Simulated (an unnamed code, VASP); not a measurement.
# LaCu2: VASP beside the unnamed code

Wanted: the spread between two codes on one cell, functional and k mesh.

Program: the unnamed code. Level of theory: plane waves, with VASP 6.6.1 beside it; relaxation of cell and atoms at r2SCAN. Results are calculated unless marked as measured.

### Step 1. The structure

It takes space group P6/mmm (No. 191, hexagonal). The conventional cell has a = 4.345 Å, b = 4.345 Å, c = 3.819 Å, α = 90.00°, β = 90.00°, γ = 120.00°. Nearest to La lie 12 Cu at 3.15 Å. Nearest to Cu lie 3 Cu at 2.51 Å and 6 La at 3.15 Å. Farther neighbours are not listed.

### Step 2. VASP: relaxation of cell and atoms, r2SCAN

The relaxed volume is the usual yardstick between codes: its relative difference is about their pressure difference at one cell divided by the bulk modulus.

Lines of VASP's logs that name or quote its potential files are left out.

INCAR reads:

```
SYSTEM = LaCu2
PREC = Accurate
ENCUT = 520
EDIFF = 1E-06
NELM = 100
ISMEAR = -1
SIGMA = 0.05
LREAL = .FALSE.
ALGO = Normal
METAGGA = R2SCAN
LASPH = .TRUE.
NBANDS = 22
LORBIT = 11
LWAVE = .FALSE.
LCHARG = .FALSE.
KPAR = 2
IBRION = 2
NSW = 60
ISIF = 3
EDIFFG = -0.01
```

POSCAR reads:

```
LaCu2
1.0
    4.3450000000      0.0000000000      0.0000000000
   -2.1725000000      3.7628803794      0.0000000000
    0.0000000000      0.0000000000      3.8190000000
La Cu
1 2
Direct
    0.0000000000      0.0000000000      0.0000000000
    0.3333333333      0.6666666667      0.5000000000
    0.6666666667      0.3333333333      0.5000000000
```

KPOINTS reads:

```
Automatic mesh
0
Gamma
6 6 6
0 0 0
```

PAW data sets: La and Cu (PBE family, release 64).

Launch:

```console
$ mpirun -np 2 vasp_std
```

Numbers of over 12 decimals in the logs are rounded to 6 here.

Log:

```text
[banner, memory and clock lines left out]
running    2 mpi-ranks, on    1 nodes
 distrk:  each k-point on    1 cores,    2 groups
 distr:  one band on    1 cores,    1 groups

 POSCAR found type information on POSCAR LaCu
 POSCAR found :  2 types and       3 ions
|                                                                             |
|               ----> ADVICE to this user running VASP <----                  |
|                                                                             |
|     You enforced a specific xc type in the INCAR file but a different       |
|     [... a line on the potential file left out ...]
|     I HOPE YOU KNOW WHAT YOU ARE DOING!                                     |
|                                                                             |

 LDA part: xc-table for (None), standard interpolation
 POSCAR, INCAR and KPOINTS ok, starting setup
 FFT: planning ... GRIDC
 FFT: planning ... GRID_SOFT
 FFT: planning ... GRID
 WAVECAR not read
 entering main loop
       N       E                     dE             d eps       ncg     rms          rms(c)
DAV:   1     0.230546479120E+03    0.23055E+03   -0.13285E+04  1232   0.245E+03
DAV:   2    -0.254514993960E+02   -0.25600E+03   -0.23917E+03  1528   0.353E+02
DAV:   3    -0.581360175026E+02   -0.32685E+02   -0.30755E+02  1822   0.172E+02
DAV:   4    -0.621362672948E+02   -0.40002E+01   -0.37066E+01  2344   0.480E+01
DAV:   5    -0.623209996834E+02   -0.18473E+00   -0.17941E+00  2050   0.115E+01    0.189E+01
DAV:   6    -0.591634808850E+02    0.31575E+01   -0.13914E+02  1532   0.251E+02    0.163E+01
DAV:   7    -0.526218967070E+02    0.65416E+01   -0.36439E+01  1602   0.996E+01    0.538E+00
DAV:   8    -0.525993376542E+02    0.22559E-01   -0.27605E+00  2016   0.183E+01    0.460E+00
DAV:   9    -0.520120342448E+02    0.58730E+00   -0.14955E+00  1900   0.220E+01    0.137E+00
DAV:  10    -0.521689033048E+02   -0.15687E+00   -0.22117E+00  2324   0.204E+01    0.291E+00
DAV:  11    -0.520156256170E+02    0.15328E+00   -0.10186E+00  2204   0.182E+01    0.363E-01
DAV:  12    -0.520251851023E+02   -0.95595E-02   -0.78803E-02  2144   0.454E+00    0.417E-01
DAV:  13    -0.520230636870E+02    0.21214E-02   -0.29011E-02  1890   0.329E+00    0.157E-01
DAV:  14    -0.520229659121E+02    0.97775E-04   -0.44886E-03  1894   0.129E+00    0.385E-02
DAV:  15    -0.520230225012E+02   -0.56589E-04   -0.50607E-04  2246   0.213E-01    0.236E-02
DAV:  16    -0.520230237320E+02   -0.12308E-05   -0.45077E-05  2188   0.676E-02    0.206E-02
DAV:  17    -0.520230152909E+02    0.84411E-05   -0.33349E-05  1624   0.115E-01    0.280E-03
DAV:  18    -0.520230165903E+02   -0.12994E-05   -0.35820E-06  1574   0.356E-02    0.407E-03
DAV:  19    -0.520230162507E+02    0.33956E-06   -0.22611E-06  1284   0.288E-02
   1 F= -.52023016E+02 E0= -.52015602E+02  d E =-.520230E+02
[...]
2 F= -.52025017E+02 E0= -.52017697E+02  d E =-.200089E-02
[...]
3 F= -.52025248E+02 E0= -.52017905E+02  d E =-.223181E-02
[...]
4 F= -.52025401E+02 E0= -.52018097E+02  d E =-.153280E-03
[...]
5 F= -.52025444E+02 E0= -.52018157E+02  d E =-.196039E-03
[...]
6 F= -.52025475E+02 E0= -.52018219E+02  d E =-.226453E-03
 curvature:  -1.93 expect dE=-0.962E-04 dE for cont linesearch -0.660E-05
 ZBRENT: bracketing found
 ZBRENT: interpolating
 opt :   2.0904  next Energy=   -52.025477 (dE=-0.229E-03)
 bond charge predicted
       N       E                     dE             d eps       ncg     rms          rms(c)
DAV:   1    -0.520254976174E+02   -0.23630E-04   -0.87029E-04  1970   0.501E-01    0.376E-02
DAV:   2    -0.520254820041E+02    0.15613E-04   -0.18750E-04  1580   0.285E-01    0.260E-02
DAV:   3    -0.520254749141E+02    0.70900E-05   -0.61057E-05  1608   0.185E-01    0.130E-02
DAV:   4    -0.520254736927E+02    0.12214E-05   -0.96700E-06  2056   0.467E-02    0.316E-03
DAV:   5    -0.520254735895E+02    0.10327E-06   -0.46392E-07   942   0.125E-02
   7 F= -.52025474E+02 E0= -.52018212E+02  d E =-.225533E-03
 curvature:  -0.67 expect dE=-0.150E-04 dE for cont linesearch -0.502E-07
 trial: gam= 0.19741 g(F)=  0.874E-44 g(S)=  0.225E-04 ort =-0.401E-05 (trialstep = 0.118E+01)
 search vector abs. value=  0.293E-04
 reached required accuracy - stopping structural energy minimisation
```

From OUTCAR (step 2):

```text
ion  position               nearest neighbor table
   1  0.000  0.000  0.000-   2 3.15   3 3.15   2 3.15   3 3.15   2 3.15   2 3.15   3 3.15   3 3.15
                             3 3.15   3 3.15   2 3.15   2 3.15
   2  0.333  0.667  0.500-   3 2.51   3 2.51   3 2.51   1 3.15   1 3.15   1 3.15   1 3.15   1 3.15
                             1 3.15
   3  0.667  0.333  0.500-   2 2.51   2 2.51   2 2.51   1 3.15   1 3.15   1 3.15   1 3.15   1 3.15
                             1 3.15

  LATTYP: Found a hexagonal cell.
 ALAT       =     4.3450000000
 C/A-ratio  =     0.8789413119

 Subroutine GETGRP returns: Found 24 space group operations
 (whereof 24 operations were pure point group operations)

The static configuration has the point symmetry D_6h.

 Found     28 irreducible k-points:

   k-points           NKPTS =     28   k-points in BZ     NKDIM =     28   number of bands    NBANDS=     22

   dimension x,y,z NGX =    32 NGY =   32 NGZ =   28
   dimension x,y,z NGXF=    64 NGYF=   64 NGZF=   56

   ENCUT  =  520.0 eV  38.22 Ry    6.18 a.u.   8.08  8.08  7.10*2*pi/ulx,y,z

   NELECT =      33.0000    total number of electrons

 k-points in reciprocal lattice and weights: Automatic mesh
   0.00000000  0.00000000  0.00000000       0.005
   0.16666667  0.00000000  0.00000000       0.028
   0.33333333  0.00000000  0.00000000       0.028
   0.50000000  0.00000000  0.00000000       0.014
   0.16666667  0.16666667  0.00000000       0.028
   0.33333333  0.16666667  0.00000000       0.056
   0.33333333  0.33333333  0.00000000       0.009
   0.00000000  0.00000000  0.16666667       0.009
   0.16666667  0.00000000  0.16666667       0.056
[...]
0.33333333  0.16666667  0.50000000       0.056
   0.33333333  0.33333333  0.50000000       0.009

 average (electrostatic) potential at core
       1-102.3660       2 -69.3050       3 -69.3050

 E-fermi :   7.5541

 k-point     1 :       0.0000    0.0000    0.0000
  band No.  band energies     occupation
    ...
     11       4.4081      2.00000
     12       4.4084      2.00000
     13       4.6572      2.00000
     14       4.8004      2.00000
     15       4.8004      2.00000
     16       7.8918      0.00233
     17       7.8919      0.00233
     18       8.3130      0.00000
     19       9.5451      0.00000
     20       9.6551      0.00000
    ...

 k-point     2 :       0.1667    0.0000    0.0000
  band No.  band energies     occupation
    ...
     12       4.5686      2.00000
     13       4.6860      2.00000
     14       4.8428      2.00000
     15       4.8631      2.00000
     16       7.2650      1.99385
     17       8.1359      0.00002
     18       8.4051      0.00000
     19       9.5133      0.00000
     20       9.8249      0.00000
     21       9.9418      0.00000
    ...

 k-point     3 :       0.3333    0.0000    0.0000
  band No.  band energies     occupation
    ...
     12       4.5770      2.00000
     13       4.7796      2.00000
     14       4.9606      2.00000
     15       4.9985      2.00000
     16       6.3478      2.00000
     17       8.4534      0.00000
     18       8.6514      0.00000
     19       9.2590      0.00000
     20       9.8094      0.00000
     21       9.9254      0.00000
    ...

  Total       -0.0237900     -0.0237900     -0.0163580      0.0000000     -0.0000000      0.0000000
  in kB       -0.6167607     -0.6167607     -0.4240838      0.0000000     -0.0000000      0.0000000
  external PRESSURE =      -0.5525350 kB  Pullay stress =       0.0000000 kB

  energy-cutoff  :      520.00
  volume of cell :       61.80
      direct lattice vectors                 reciprocal lattice vectors
     4.318258346  0.000000000 -0.000000000     0.231574843  0.133699798  0.000000000
    -2.159129173  3.739721428 -0.000000000    -0.000000000  0.267399596 -0.000000000
    -0.000000000  0.000000000  3.826836851     0.000000000  0.000000000  0.261312420

 POSITION                                       TOTAL-FORCE (eV/Angst)
 -----------------------------------------------------------------------------------
      0.00000      0.00000     -0.00000         0.000000     -0.000000      0.000000
     -0.00000      2.49315      1.91342         0.000000      0.000000      0.000000
      2.15913      1.24657      1.91342        -0.000000      0.000000     -0.000000
 -----------------------------------------------------------------------------------
    total drift:                               -0.000000     -0.000000     -0.000000

  FREE ENERGIE OF THE ION-ELECTRON SYSTEM (eV)
  ---------------------------------------------------
  free  energy   TOTEN  =       -52.0254735895 eV

  energy  without entropy=      -52.0109502170  energy(sigma->0) =      -52.01821190

 reached required accuracy - stopping structural energy minimisation

 total charge
# of ion       s       p       d       f       tot
--------------------------------------------------
    1        2.019   5.644   0.715   0.112   8.491
    2        0.569   0.311   9.156   0.000  10.036
    3        0.569   0.311   9.156   0.000  10.036
--------------------------------------------------
tot          3.158   6.266  19.027   0.112  28.563

[... 3 further parts left out ...]
```

This run has no spin polarisation. Its electron count is odd, so without a moment it is a metal by construction. The run keeps the 24 symmetry operations of its start, so it cannot find a distortion of lower symmetry.

### Step 3. The unnamed code: relaxation of cell and atoms, r2SCAN

The unnamed code runs on its default PAW (the set named soft_2) files.

The same cell, functional, mesh and smearing now go to the unnamed code, which takes its cutoff from its data sets.

input.yaml reads:

```yaml
crystal:
  lattice:
    - [4.345, 0.0, 0.0]
    - [-2.1725, 3.7628803794, 0.0]
    - [0.0, 0.0, 3.819]
  atoms:
    - { symbol: La, position: [0.0, 0.0, 0.0] }
    - { symbol: Cu, position: [0.3333333333, 0.6666666667, 0.5] }
    - { symbol: Cu, position: [0.6666666667, 0.3333333333, 0.5] }
hamiltonian:
  xc: r2scan
  pseudopotentials: { kind: paw }
kpoints:
  mp_grid: { grid: [6, 6, 6] }
scf:
  occupations: { method: fermi_dirac, width: 0.05 }
relax:
  f_tol: 0.01
  max_steps: 60
  cell: { stress_tol: 0.05 }
output:
  forces: true
  stress: true
```

Launch:

```console
$ dft run input.yaml --threads 4 --pin off --max-ram 9216MiB --backend cpu --events-out ev --progress --plain --runs-dir out
```

Log:

```text
Engine: dft, aarch64-unknown-linux-gnu
Pseudopotentials: kind: paw
Pseudopotential: La, paw, valence charge 11, recommended cutoff 500 eV (meta_gga), La.paw
Pseudopotential: Cu, paw, valence charge 19, recommended cutoff 500 eV (meta_gga), Cu.paw
Functional definition: r2SCAN
  parameter k0 = 0.174
  parameter k1 = 0.065
  parameter a1 = 4.9479
  exchange = r2scan_x(k0 = k0, k1 = k1, a1 = a1)
  correlation = r2scan_c
Crystal: 3 atoms, lattice volume = 62.440 Å³
Basis set: ecut = 500 eV, 1591 PW (Γ), exchange–correlation on 128×128×120 points (64 copies of the dense FFT grid, shifted against one another)
Bands: 30, of which v1, the nominal top of the filled ones, is band 25 counted from 1 (24 counted from 0)
Symmetry: 24 space group operations
Space group: P6/mmm (ITA 191), of the structure as read, at distance tolerance 4.0e-5 Å
k-points: 28 of 216
Non-local potential: La, projectors of the file, l = 0: 3, l = 1: 2, l = 2: 2, l = 3: 3
Non-local potential: Cu, projectors of the file, l = 0: 3, l = 1: 2, l = 2: 3, l = 3: 1
PAW form: soft (Blöchl's): semilocal exchange-correlation on the pseudo side does not see the compensation charge
PAW frozen core: La, regenerated for the run's functional (the file was generated under x = pbe(κ = 0.804, μ = 0.219515), c = pbe(β = 0.066725))
PAW frozen core: Cu, regenerated for the run's functional (the file was generated under x = pbe(κ = 0.804, μ = 0.219515), c = pbe(β = 0.066725))
PAW one-centre angular grid: La, 974 points (default); XC on 160 Gauss nodes
PAW one-centre angular grid: Cu, 590 points (default); XC on 160 Gauss nodes
Initial density: superposition of atomic densities (neutral atoms: chi_scale 0, normalization atom), corrected by the library's trained network
Initial wavefunctions: pseudopotential atomic-orbital guess
Functional: x = r2scan, c = r2scan; τ floored in thin density (d = 2e-4 eV/Å³)
SCF iter   1: F=—  HF=-19527.780150 eV  |F-HF|=—  |Δ(HF+E_count)|=         —  Δρ=3.32e-2  dr2=5.49e-1  dr2_τ=6.61e-3  ethr=1.77e-3  ⟨swp⟩=4.9  Hψ=2909  notcnv=0
preconditioner: auto → Resta (q_TF=auto, 2.620 Å⁻¹)  ε∞=11.9  [insulator: Δε(μ)=0.244 eV  Ē_g=7.920 eV  σ=0.050 eV  W_gap=0.78  n_scr=20 (ndim 8)  ℏωp=26.2 eV  f_vac=0.000  D(μ)=1.59/eV (n_scr^D=8)  ε∞_Penn≈11.9]
SCF iter   2: F=—  HF=-19527.830206 eV  |F-HF|=—  |Δ(HF+E_count)|=   5.01e-2  Δρ=2.68e-2  dr2=2.28e-1  dr2_τ=3.89e-3  ethr=1.12e-3  ⟨swp⟩=3.0  Hψ=1652  notcnv=0  defer=6
SCF iter   3: F=—  HF=-19527.766609 eV  |F-HF|=—  |Δ(HF+E_count)|=   6.36e-2  Δρ=7.50e-3  dr2=5.00e-2  dr2_τ=2.15e-4  ethr=4.64e-4  ⟨swp⟩=2.2  Hψ=1337  notcnv=0  defer=6
SCF iter   4: F=—  HF=-19527.756641 eV  |F-HF|=—  |Δ(HF+E_count)|=   9.97e-3  Δρ=2.19e-3  dr2=1.43e-3  dr2_τ=7.73e-5  ethr=1.02e-4  ⟨swp⟩=3.2  Hψ=1595  notcnv=0  defer=5
SCF iter   5: F=—  HF=-19527.757577 eV  |F-HF|=—  |Δ(HF+E_count)|=   9.36e-4  Δρ=8.11e-4  dr2=5.92e-4  dr2_τ=2.77e-6  ethr=2.93e-6  ⟨swp⟩=2.0  Hψ=1322  notcnv=0  defer=5
SCF iter   6: F=—  HF=-19527.757676 eV  |F-HF|=—  |Δ(HF+E_count)|=   9.90e-5  Δρ=6.28e-4  dr2=3.68e-4  dr2_τ=8.05e-7  ethr=1.21e-6  ⟨swp⟩=2.0  Hψ=1253  notcnv=0  defer=5
SCF iter   7: F=—  HF=-19527.757648 eV  |F-HF|=—  |Δ(HF+E_count)|=   2.80e-5  Δρ=2.93e-4  dr2=9.03e-5  dr2_τ=5.57e-7  ethr=7.50e-7  ⟨swp⟩=1.2  Hψ=842  notcnv=0  defer=5
SCF iter   8: F=—  HF=-19527.757632 eV  |F-HF|=—  |Δ(HF+E_count)|=   1.59e-5  Δρ=2.68e-5  dr2=9.02e-7  dr2_τ=8.94e-9  ethr=1.84e-7  ⟨swp⟩=2.0  Hψ=1145  notcnv=0  defer=5
SCF iter   9: F=—  HF=-19527.757632 eV  |F-HF|=—  |Δ(HF+E_count)|=   3.51e-7  Δρ=1.46e-5  dr2=2.03e-7  dr2_τ=1.28e-9  ethr=1.84e-9  ⟨swp⟩=2.0  Hψ=1260  notcnv=0  defer=5
SCF iter  10: F=-19527.757632 eV  HF=-19527.757632 eV  |F-HF|=1.33e-9  |Δ(HF+E_count)|=   2.84e-8  Δρ=1.61e-6  dr2=1.63e-9  dr2_τ=1.44e-11  ethr=2.04e-10  ⟨swp⟩=4.0  Hψ=2839  notcnv=0
SCF 1 converged in 10 iterations: F = -19527.757632 eV  dr2 = 1.63e-9
  greatest PAW one-centre occupation: 1.000 electrons in one spin orbital (limit 2), on the Cu atom at site 2 (counted from 0), in its partial waves of l = 0
relax step   1: F+E_penalty+E_count = -19527.75763206 eV  Δ(F+E_penalty+E_count) = +0.000e0 eV  max|allowed force component| = 3.855e-17 eV/Å  Δτ_max = 0.0000 Å  P = -0.902 GPa  Ω = 62.440 Å³  (10 SCF iters, dr2 threshold 1.00e-7 eV, accepted)
[...]
relax step   2: F+E_penalty+E_count = -19527.76101968 eV  Δ(F+E_penalty+E_count) = -3.388e-3 eV  max|allowed force component| = 5.281e-17 eV/Å  Δτ_max = 0.0000 Å  P = -0.002 GPa  Ω = 61.720 Å³  energy of the carried Pulay correction = +2.634e-4 eV  (7 SCF iters, dr2 threshold 3.00e-7 eV, accepted)
[...]
relax step   3: F+E_penalty+E_count = -19527.76140858 eV  Δ(F+E_penalty+E_count) = -3.889e-4 eV  max|allowed force component| = 4.009e-17 eV/Å  Δτ_max = 0.0000 Å  P = +0.010 GPa  Ω = 61.768 Å³  energy of the carried Pulay correction = +2.435e-4 eV  (5 SCF iters, dr2 threshold 2.35e-7 eV, accepted)
[...]
relax step   4: F+E_penalty+E_count = -19527.76115562 eV  Δ(F+E_penalty+E_count) = +2.530e-4 eV  max|allowed force component| = 4.433e-17 eV/Å  Δτ_max = 0.0000 Å  P = +0.007 GPa  Ω = 61.768 Å³  stress off target by 1.88e-2 GPa  SCF on the basis re-selected at this cell (its energy is not comparable with the rows above)  (8 SCF iters)
basis re-selected at this cell: Δ(F+E_penalty+E_count) = +2.530e-4 eV, ΔP = -0.004 GPa vs the last step (what re-selecting the basis moved, of the pressure what is left beyond the Pulay correction that the steps carried, after the strain that the cell walked since its last selection, with what the two solves' SCF thresholds leave and, on support functions, any second-order correction that the steps lacked; it is no m [...]
SCF converged after 8 iterations
Free energy (F): -19527.761156 eV
Harris-Foulkes:  -19527.761156 eV  (|F-HF|=3.64e-12)
Internal energy: -19527.746597 eV  (E = F + TS)
E sigma→0 (E₀):  -19527.753876 eV
Entropy (-TS):   -0.014559 eV (-4.853 meV/atom)
Fermi energy:    12.964219 eV
--- Per-component energies (eV) ---
  E_band       = -944.987409
  E_kinetic    = 792.000613
  E_local      = -10986.987709  (includes V_loc(G=0)·N_el)
  E_nonlocal   = 879.051417
  E_hartree    = 4896.153578
  E_xc         = -299.017361
  E_vxc        = -409.500261  (∫ρ·V_xc dr)
  E_paw        = -8790.234869  (= ΣΔE_a)
  E_vpaw       = -1038.590437  (= ΣTr[D̂ρ^β])
  E_aug_tail   = 0.000301  (compensation charges beyond the density's cutoff)
  E_vtau       = 26.731688  (kinetic-family band-sum trace: ∫τ·v_τ [+ j·A + Jᵃ·Aᵃ] dr)
  E_ewald      = -6018.178864
  E_core_change = -0.533704  (= ΣΔE_core)
  E_smearing   = -0.014559  (= −TS)
  E_closure    = 0.000000  (closes the sum)
  Σ components = -19527.761156   (vs F -19527.761156, Δ=0.00e0)
--- Forces (eV/Å), atoms counted from 1 ---
  atom   1  La    -0.00000000    -0.00000000     0.00000000
  atom   2  Cu    -0.00000000     0.00000000     0.00000000
  atom   3  Cu     0.00000000    -0.00000000    -0.00000000
  max |Σ_I F_I| component: 5.78e-18 eV/Å
--- Stress (GPa, compression-positive) ---
        0.000411      -0.000000      -0.000000
        0.000000       0.000411       0.000000
       -0.000000       0.000000       0.018818
  P = ⅓ Tr σ = 0.0065 GPa (0.065 kbar)
--- Relaxed structure (3 steps of the walk, 3 accepted, 1 SCFs on fresh bases) ---
  F+E_penalty+E_count = -19527.76115562 eV   max|allowed force component| = 4.433e-17 eV/Å   (the final SCF, on the basis selected at the relaxed cell)
  cell:  # Å, volume = 61.7678 Å³
    - [4.311699, 0, 0.0]
    - [-2.155849, 3.734041, 0.0]
    - [0.0, 0.0, 3.836497]
  atoms:
    - { symbol: La, position: [0, 0, 0.0] }
    - { symbol: Cu, position: [0.333333, 0.666667, 0.5] }
    - { symbol: Cu, position: [0.666667, 0.333333, 0.5] }
```

It took 8.6 s on 4 threads of Arm Neoverse V1, shared host; peak memory 0.5 GiB; 31 s of CPU time.

### Step 4. Side by side

Known differences besides the potentials themselves: VASP keeps PBE cores, the unnamed code makes them for the functional; both relaxations stop at a tolerance, which leaves soft axes loose, and VASP keeps its plane-wave basis; the data sets hold 49 valence electrons in the unnamed code (default PAW (the set named soft_2) files) and 33 in VASP; the cutoff is 500 eV in the unnamed code and 520 eV in VASP; the unnamed code adds a Pulay correction to the stress that steers its cell, VASP none. Total energies have different zeros and are not compared.

Both answers:

```tsv
quantity	unnamed code	VASP	difference
volume (Å³)	61.77	61.80	-0.05 %
edge a after relaxation, in the typed setting (Å)	4.312	4.318	-0.15 %
edge c after relaxation, in the typed setting (Å)	3.837	3.827	+0.25 %
```

The walks stopped with 0.01 GPa left in the unnamed code and -0.06 GPa in VASP; each walk ends within a tolerance, so the volume difference is uncertain by about these residues over the bulk modulus, most in soft cells.

### Step 5. Outcome

| Item | Value |
| --- | --- |
| difference in edge c after relaxation, in the typed setting (relaxation of cell and atoms, r2SCAN) | 0.25 % |

The difference in edge c after relaxation, in the typed setting is 0.25 % (relaxation of cell and atoms, r2SCAN), within the 1.2 % picked in this series as the mark of a large difference, as far as the stopping tolerances let one tell. How closely two codes agree says nothing of how well the functional describes the real material.

[Lines on the potential files, build, host, timing and source positions are cut from VASP's logs without a mark.]

[Logs are printed without paths, hosts, clocks, repeated set-up lines and the standing remarks that a program may print on its own settings, such as how far it seeks lower states.]

[Hosts, paths, dates, database ids (printed as entryN), source tags and the programs' standing remarks are cut or masked in the printed files.]
